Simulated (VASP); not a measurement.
# InSb (F-43m) in VASP: single point with PBE

Aim: the single point of InSb with PBE.

Program: VASP 6.6.1. These are calculated values, not measurements. Logs are shortened: lines on timing, memory, paths and dates and some standing lists are left out, and cuts for length are marked.

## Step 1: The cell of the first run

The structure is cubic, space group F-43m (No. 216). Conventional cell: a = 6.478 Å, b = 6.478 Å, c = 6.478 Å, α = 90.00°, β = 90.00°, γ = 90.00°. Within 3.7 Å of In (site symmetry -43m) lie 4 Sb at 2.81 Å. Sb (site symmetry -43m) has 4 In at 2.81 Å within 3.7 Å.

## Step 2: Single point, PBE

INCAR

```
SYSTEM = InSb
PREC = Accurate
ENCUT = 520
EDIFF = 1E-6
ISMEAR = 0
SIGMA = 0.05
LREAL = Auto
LASPH = .True.
NELM = 80
ALGO = Normal
ISIF = 2
LWAVE = .False.
LCHARG = .False.
GGA = PE
NBANDS = 276
```

KPOINTS

```
Automatic mesh
0
Gamma
  1 1 1
  0 0 0
```

POSCAR

```
InSb
1.0
    0.0000000000      9.7173000000      9.7173000000
    9.7173000000      0.0000000000      9.7173000000
    9.7173000000      9.7173000000      0.0000000000
In Sb
27 27
Direct
    0.0000000000      0.0000000000      0.0000000000
    0.0000000000      0.0000000000      0.3333330000
    0.0000000000      0.0000000000      0.6666670000
    0.0000000000      0.3333330000      0.0000000000
    0.0000000000      0.3333330000      0.3333330000
    0.0000000000      0.3333330000      0.6666670000
    0.0000000000      0.6666670000      0.0000000000
    0.0000000000      0.6666670000      0.3333330000
    0.0000000000      0.6666670000      0.6666670000
    0.3333330000      0.0000000000      0.0000000000
    0.3333330000      0.0000000000      0.3333330000
    0.3333330000      0.0000000000      0.6666670000
    0.3333330000      0.3333330000      0.0000000000
    0.3333330000      0.3333330000      0.3333330000
    0.3333330000      0.3333330000      0.6666670000
    0.3333330000      0.6666670000      0.0000000000
    0.3333330000      0.6666670000      0.3333330000
    0.3333330000      0.6666670000      0.6666670000
    0.6666670000      0.0000000000      0.0000000000
    0.6666670000      0.0000000000      0.3333330000
    0.6666670000      0.0000000000      0.6666670000
    0.6666670000      0.3333330000      0.0000000000
    0.6666670000      0.3333330000      0.3333330000
    0.6666670000      0.3333330000      0.6666670000
    0.6666670000      0.6666670000      0.0000000000
    0.6666670000      0.6666670000      0.3333330000
    0.6666670000      0.6666670000      0.6666670000
    0.0833330000      0.0833330000      0.0833330000
    0.0833330000      0.0833330000      0.4166670000
    0.0833330000      0.0833330000      0.7500000000
    0.0833330000      0.4166670000      0.0833330000
    0.0833330000      0.4166670000      0.4166670000
    0.0833330000      0.4166670000      0.7500000000
    0.0833330000      0.7500000000      0.0833330000
    0.0833330000      0.7500000000      0.4166670000
    0.0833330000      0.7500000000      0.7500000000
    0.4166670000      0.0833330000      0.0833330000
    0.4166670000      0.0833330000      0.4166670000
    0.4166670000      0.0833330000      0.7500000000
    0.4166670000      0.4166670000      0.0833330000
    0.4166670000      0.4166670000      0.4166670000
    0.4166670000      0.4166670000      0.7500000000
    0.4166670000      0.7500000000      0.0833330000
    0.4166670000      0.7500000000      0.4166670000
    0.4166670000      0.7500000000      0.7500000000
    0.7500000000      0.0833330000      0.0833330000
    0.7500000000      0.0833330000      0.4166670000
    0.7500000000      0.0833330000      0.7500000000
    0.7500000000      0.4166670000      0.0833330000
    0.7500000000      0.4166670000      0.4166670000
    0.7500000000      0.4166670000      0.7500000000
    0.7500000000      0.7500000000      0.0833330000
    0.7500000000      0.7500000000      0.4166670000
    0.7500000000      0.7500000000      0.7500000000
```

Potentials or basis: VASP PAW PBE potentials, release 64 (In_d, Sb).

Launch:

```
> cat potpaw_PBE.64/In_d/POTCAR potpaw_PBE.64/Sb/POTCAR > POTCAR
> mpirun -np 1 vasp_gam > vasp.out
```

OUTCAR:

```text
SYSTEM = InSb
   PREC = Accurate
   ENCUT = 520
   EDIFF = 1E-6
   ISMEAR = 0
   LREAL = Auto
   LASPH = .True.
   NELM = 80
   ISIF = 2
   GGA = PE

 ion  position               nearest neighbor table
   1  0.000  0.000  0.000-  28 2.81  30 2.81  34 2.81  46 2.81
   2  0.000  0.000  0.333-  28 2.81  29 2.81  35 2.81  47 2.81
   3  0.000  0.000  0.667-  30 2.81  29 2.81  36 2.81  48 2.81
   4  0.000  0.333  0.000-  28 2.81  31 2.81  33 2.81  49 2.81
   5  0.000  0.333  0.333-  29 2.81  31 2.81  50 2.81  32 2.81
   6  0.000  0.333  0.667-  30 2.81  32 2.81  33 2.81  51 2.81
[... 46 lines left out ...]
  53  0.750  0.750  0.417-  27 2.81  20 2.81  26 2.81   8 2.81
  54  0.750  0.750  0.750-  27 2.81  25 2.81   9 2.81  21 2.81

  LATTYP: Found a face centered cubic cell.
 ALAT       =    19.4346000000

  Lattice vectors:

 A1 = (   0.0000000000,   9.7173000000,   9.7173000000)
 A2 = (   9.7173000000,   0.0000000000,   9.7173000000)
 A3 = (   9.7173000000,   9.7173000000,   0.0000000000)

Analysis of symmetry for initial positions (statically):
=====================================================================
 Subroutine PRICEL returns following result:

  LATTYP: Found a face centered cubic cell.
 ALAT       =     6.4781935218

  Lattice vectors:

 A1 = (   0.0000000000,   3.2390967609,   3.2390967609)
 A2 = (   3.2390967609,   0.0000000000,   3.2390967609)
 A3 = (   3.2390967609,   3.2390967609,   0.0000000000)

  27 primitive cells build up your supercell.

 Routine SETGRP: Setting up the symmetry group for a
 face centered cubic supercell.

 Subroutine GETGRP returns: Found 24 space group operations
 (whereof 24 operations were pure point group operations)
 out of a pool of 48 trial point group operations.

The static configuration has the point symmetry T_d .

Analysis of symmetry for dynamics (positions and initial velocities):
=====================================================================
 Subroutine PRICEL returns following result:

  LATTYP: Found a face centered cubic cell.
 ALAT       =     6.4781935218

  Lattice vectors:

 A1 = (   0.0000000000,   3.2390967609,   3.2390967609)
 A2 = (   3.2390967609,   0.0000000000,   3.2390967609)
 A3 = (   3.2390967609,   3.2390967609,   0.0000000000)

  27 primitive cells build up your supercell.

 Routine SETGRP: Setting up the symmetry group for a
 face centered cubic supercell.

 Subroutine GETGRP returns: Found 24 space group operations
 (whereof 24 operations were pure point group operations)
 out of a pool of 48 trial point group operations.

The dynamic configuration has the point symmetry T_d .

 Subroutine INISYM returns: Found 24 space group operations
 (whereof 24 operations are pure point group operations),
 and found    27 'primitive' translations

----------------------------------------------------------------------------------------

                                     Primitive cell

  volume of cell :      67.9676

  direct lattice vectors                    reciprocal lattice vectors
     0.000000000  3.239096761  3.239096761    -0.154364021  0.154364021  0.154364021
     3.239096761  0.000000000  3.239096761     0.154364021 -0.154364021  0.154364021
     3.239096761  3.239096761  0.000000000     0.154364021  0.154364021 -0.154364021

  length of vectors
     4.580774569  4.580774569  4.580774569     0.267366327  0.267366327  0.267366327

  position of ions in fractional coordinates (direct lattice)
     0.000000000  0.000000000  0.000000000
     0.249999250  0.249999250  0.249999250

  ion indices of the primitive-cell ions
   primitive index   ion index
                 1           1
                 2          28

----------------------------------------------------------------------------------------

 KPOINTS: Automatic mesh

Automatic generation of k-mesh.
 Grid dimensions read from file:
 generate k-points for:    1    1    1

 Generating k-lattice:

  Cartesian coordinates                     Fractional coordinates (reciprocal lattice)
    -0.051454622  0.051454622  0.051454622     1.000000000  0.000000000  0.000000000
     0.051454622 -0.051454622  0.051454622     0.000000000  1.000000000  0.000000000
     0.051454622  0.051454622 -0.051454622     0.000000000  0.000000000  1.000000000

  Length of vectors
     0.089122020  0.089122020  0.089122020

  Shift w.r.t. Gamma in fractional coordinates (k-lattice)
     0.000000000  0.000000000  0.000000000

 Subroutine IBZKPT returns following result:
 ===========================================

 Found      1 irreducible k-points:

 Following reciprocal coordinates:
            Coordinates               Weight
  0.000000  0.000000  0.000000      1.000000
   k-points           NKPTS =      1   k-points in BZ     NKDIM =      1   number of bands    NBANDS=    276
   number of dos      NEDOS =    301   number of ions     NIONS =     54
   total plane-waves  NPLWV = ******
   dimension x,y,z NGX =   108 NGY =  108 NGZ =  108
   dimension x,y,z NGXF=   216 NGYF=  216 NGZF=  216
   ions per type =              27  27
   NGX,Y,Z   is equivalent  to a cutoff of  13.07, 13.07, 13.07 a.u.
   NGXF,Y,Z  is equivalent  to a cutoff of  26.13, 26.13, 26.13 a.u.
 SYSTEM =  InSb
   PREC   = accura    normal or accurate (medium, high low for compatibility)
   ISTART =      0    job   : 0-new  1-cont  2-samecut
   ICHARG =      2    charge: 1-file 2-atom 10-const
   ISPIN  =      1    spin polarized calculation?
   LNONCOLLINEAR =      F non collinear calculations
   LSORBIT =      F    spin-orbit coupling
   LASPH  =      T    aspherical Exc in radial PAW
   ENCUT  =  520.0 eV  38.22 Ry    6.18 a.u.  25.55 25.55 25.55*2*pi/ulx,y,z
   NELM   =     80;   NELMIN=  2; NELMDL= -5     # of ELM steps
   EDIFF  = 0.1E-05   stopping-criterion for ELM
   LREAL  =      T    real-space projection
   EDIFFG = 0.1E-04   stopping-criterion for IOM
   NSW    =      0    number of steps for IOM
   IBRION =     -1    ionic relax: 0-MD 1-quasi-New 2-CG
   NFREE  =      0    steps in history (QN), initial steepest desc. (CG)
   ISIF   =      2    stress and relaxation
   ISYM   =      2    0-nonsym 1-usesym 2-fastsym
   POTIM  = 0.5000    time-step for ionic-motion
   TEBEG  =    0.0;   TEEND  =   0.0 temperature during run
   PSTRESS=    0.0 pullay stress
   NELECT =     486.0000    total number of electrons
   NUPDOWN=      -1.0000    fix difference up-down
   EMIN   =  10.00;   EMAX   =-10.00  energy-range for DOS
   EFERMI =   0.00;   METHOD = LEGACY
   ISMEAR =     0;   SIGMA  =   0.05  broadening in eV -4-tet -1-fermi 0-gaus
   EFERMI_NEDOS =   21; number of points for ismear=-14 and -15
   IALGO  =     38    algorithm
   IMIX   =      4    mixing-type and parameters
     AMIX     =   0.40;   BMIX     =  1.00
     AMIX_MAG =   1.60;   BMIX_MAG =  1.00
  volume/ion in A,a.u.               =      33.98       229.33
  Fermi-wavevector in a.u.,A,eV,Ry     =   1.051311  1.986690 15.037912  1.105255
  Thomas-Fermi vector in A             =   2.186349
   LORBIT       =      0    0 simple, 1 ext, 2 COOP (PROOUT), +10 PAW based schemes
   GGA     = PE    functional components
   LHFCALC =     F    Hartree Fock is set to
   AEXX    =    0.0000 exact exchange contribution
   IVDW    =     0    specifies the selected vdW correction
   LEPSILON=     F    determine dielectric tensor
   LRPA    =     F    only Hartree local field effects (RPA)
 non-spin polarized calculation
 Gauss-broadening in eV      SIGMA  =   0.05
  energy-cutoff  :      520.00
  volume of cell :     1835.13
 maximum number of plane-waves:     24747
 NGX is ok and might be reduce to   108
   NGX = 51   NGY = 51   NGZ = 51

 number of electron     485.9999803 magnetization

 Free energy of the ion-electron system (eV)
  ---------------------------------------------------
  ext. energy  EPLUGINS =         0.00000000
  ---------------------------------------------------
  free energy    TOTEN  =      -173.57300756 eV

  energy without entropy =     -173.49587640  energy(sigma->0) =     -173.53444198

 E-fermi :   5.2153     XC(G=0):  -8.6235

 val. band max:        5.2001117232   @ k =   0.0000   0.0000   0.0000
 cond. band min:       5.8741934488   @ k =   0.0000   0.0000   0.0000
 fundamental gap:      0.6740817256
 Fermi energy:         5.2153400799

 k-point     1 :       0.0000    0.0000    0.0000
  band No.  band energies     occupation
      1      -9.5227      2.00000
      2      -9.5227      2.00000
      3      -9.5227      2.00000
      4      -9.5227      2.00000
      5      -9.5227      2.00000
      6      -9.5227      2.00000
[... 247 lines left out ...]
    254       6.4652      0.00000
    255       6.4652      0.00000
 [bands above 255 left out]

------------------------ aborting loop because EDIFF is reached ----------------------------------------

  FORCE on cell =-STRESS in cart. coord.  units (eV):
  Direction    XX          YY          ZZ          XY          YZ          ZX
  --------------------------------------------------------------------------------------
  -------------------------------------------------------------------------------------
  Total       55.7176838     55.7176838     55.7176838      0.0000000      0.0000000      0.0000000
  in kB       48.6448433     48.6448433     48.6448433      0.0000000      0.0000000      0.0000000
  external PRESSURE =      48.6448433 kB  Pullay stress =       0.0000000 kB

 VOLUME and BASIS-vectors are now :
 -----------------------------------------------------------------------------
  energy-cutoff  :      520.00
  volume of cell :     1835.13
      direct lattice vectors                 reciprocal lattice vectors
     0.000000000  9.717300000  9.717300000    -0.051454622  0.051454622  0.051454622
     9.717300000  0.000000000  9.717300000     0.051454622 -0.051454622  0.051454622
     9.717300000  9.717300000  0.000000000     0.051454622  0.051454622 -0.051454622

 POSITION                                       TOTAL-FORCE (eV/Angst)
 -----------------------------------------------------------------------------------
      0.00000      0.00000      0.00000        -0.000000      0.000000     -0.000000
      3.23910      3.23910      0.00000         0.000000      0.000000      0.000000
      6.47820      6.47820      0.00000         0.000000     -0.000000     -0.000000
      3.23910      0.00000      3.23910        -0.000000     -0.000000     -0.000000
      6.47819      3.23910      3.23910         0.000000     -0.000000      0.000000
      9.71730      6.47820      3.23910        -0.000000     -0.000000      0.000000
[... 46 lines left out ...]
     11.33685     11.33685     14.57595        -0.000000     -0.000000     -0.000000
     14.57595     14.57595     14.57595         0.000000     -0.000000     -0.000000
 -----------------------------------------------------------------------------------
    total drift:                               -0.000002     -0.000002     -0.000003

  FREE ENERGIE OF THE ION-ELECTRON SYSTEM (eV)
  ---------------------------------------------------
  free  energy   TOTEN  =      -173.5730075609 eV

  energy  without entropy=     -173.4958764008  energy(sigma->0) =     -173.53444198
```

It took 42 min on 1 thread of Intel Xeon 8259CL, shared host; peak memory 1.8 GiB.

What came out:

```yaml
Free_energy: -173.5730 eV
Pressure: 4.9 GPa
Band_gap_on_the_k_mesh: zero (filled and empty bands touch)
```

Levels at points of the mesh, in eV from the Fermi level:
| k point | band 242 | band 243 | band 244 | band 245 | band 246 | band 247 |
| --- | --- | --- | --- | --- | --- | --- |
| (0.00, 0.00, 0.00) | -0.02 | -0.02 | -0.02 | 0.66 | 0.66 | 0.66 |

Caveat: the k points lie up to 0.56 Å⁻¹ apart; semilocal functionals underestimate gaps, and a narrow one can read as zero; spin-orbit coupling is left out, which moves the levels of the heavy elements.

The gap in the log of VASP goes by the Fermi energy; the results here count the filled bands.